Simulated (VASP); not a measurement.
The cell holds one Pt (fcc) (111) slab, with vacuum along c, ions free to move until forces fall under 0.03 eV/Å, no reconstruction beyond this cell, dipole correction on.

Data:

```yaml
crystal:
  lattice:
    - [2.80490, 0.00000, 0.00000]
    - [-1.40245, 2.42911, 0.00000]
    - [0.00000, 0.00000, 24.33954]
  atoms:
    - { symbol: Pt, position: [0.00000, 0.00000, 0.35908] }
    - { symbol: Pt, position: [0.66667, 0.33333, 0.45341] }
    - { symbol: Pt, position: [0.33333, 0.66667, 0.54659] }
    - { symbol: Pt, position: [0.00000, 0.00000, 0.64092] }
```

Calculation: PBE GGA, VASP's PBE PAW potentials (set 64) (plane waves; VASP). Run with 400 eV cut-off, 11×11×1 Γ-centred mesh, first-order Methfessel-Paxton smearing of 0.10 eV, potentials Pt.

Unless said otherwise, spin-orbit coupling is left out, though it shifts the bands of the heavy elements here.

```yaml
surface_energy: 1.48 J/m^2
work_function: 5.77 eV
band gap (on the k-mesh): none (metal, semimetal or under 0.01 eV)
```

Measured: work function 5.91 eV (computed value off by -0.14 eV), as given by Richard Tran et al., Surface Science (2019), arXiv:1902.07811.

The cell is a thin slab with vacuum, built from Pt (fcc): (111) face.
